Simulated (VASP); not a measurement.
Write the native input for VASP 6.6.1 that does the following.

```
Task                   : single point
Functional             : PBE
Potentials or basis    : VASP PAW PBE potentials, release 64 (In_d, Ag)
Cutoff                 : 520 eV
k mesh                 : 8 × 8 × 8
Occupations            : fermi-dirac, width 0.05 eV
Spin                   : no spin polarisation
Further INCAR settings : ALGO = Normal; EDIFF = 1e-07; NBANDS = 19
```

The structure of InAg lies in POSCAR:

```
InAg
1.0
    3.4647886600      0.0000000000      0.0000000000
    0.0000000000      3.4647886600      0.0000000000
    0.0000000000      0.0000000000      3.4647886600
In Ag
1 1
Direct
    0.4970580000      0.4865210000      0.5010730000
    0.0022120000      0.0052110000     -0.0121180000
```

The cell comes from a database or a generator and needn't be the stable form of this composition.

The cell isn't the ideal one: atoms moved at random, drawn with an rms of 0.05 Å.

The input as run:

INCAR

```
SYSTEM = InAg
ALGO = Normal
EDIFF = 1E-7
ENCUT = 520
GGA = PE
ISIF = 2
ISMEAR = -1
LASPH = .TRUE.
LCHARG = .FALSE.
LREAL = .FALSE.
LWAVE = .FALSE.
NBANDS = 19
NELM = 100
PREC = Accurate
SIGMA = 0.05
```

KPOINTS

```
k-points
0
G
  8 8 8
  0 0 0
```

Potentials or basis: VASP PAW PBE potentials, release 64 (In_d, Ag).

Command:

```bash
$ cat potpaw_PBE.64/In_d/POTCAR potpaw_PBE.64/Ag/POTCAR > POTCAR
$ mpirun -np 1 vasp_std > vasp.out
```

It gave:

* Pressure: 2.3 GPa
* Largest force: 0.182 eV/Å
* Band gap on the k mesh: none (metal or under the smearing width)

It took 110 s on 1 thread of Intel(R) Xeon(R) Platinum 8488C (Sapphire Rapids) (shared host), peak memory 0.32 GiB.
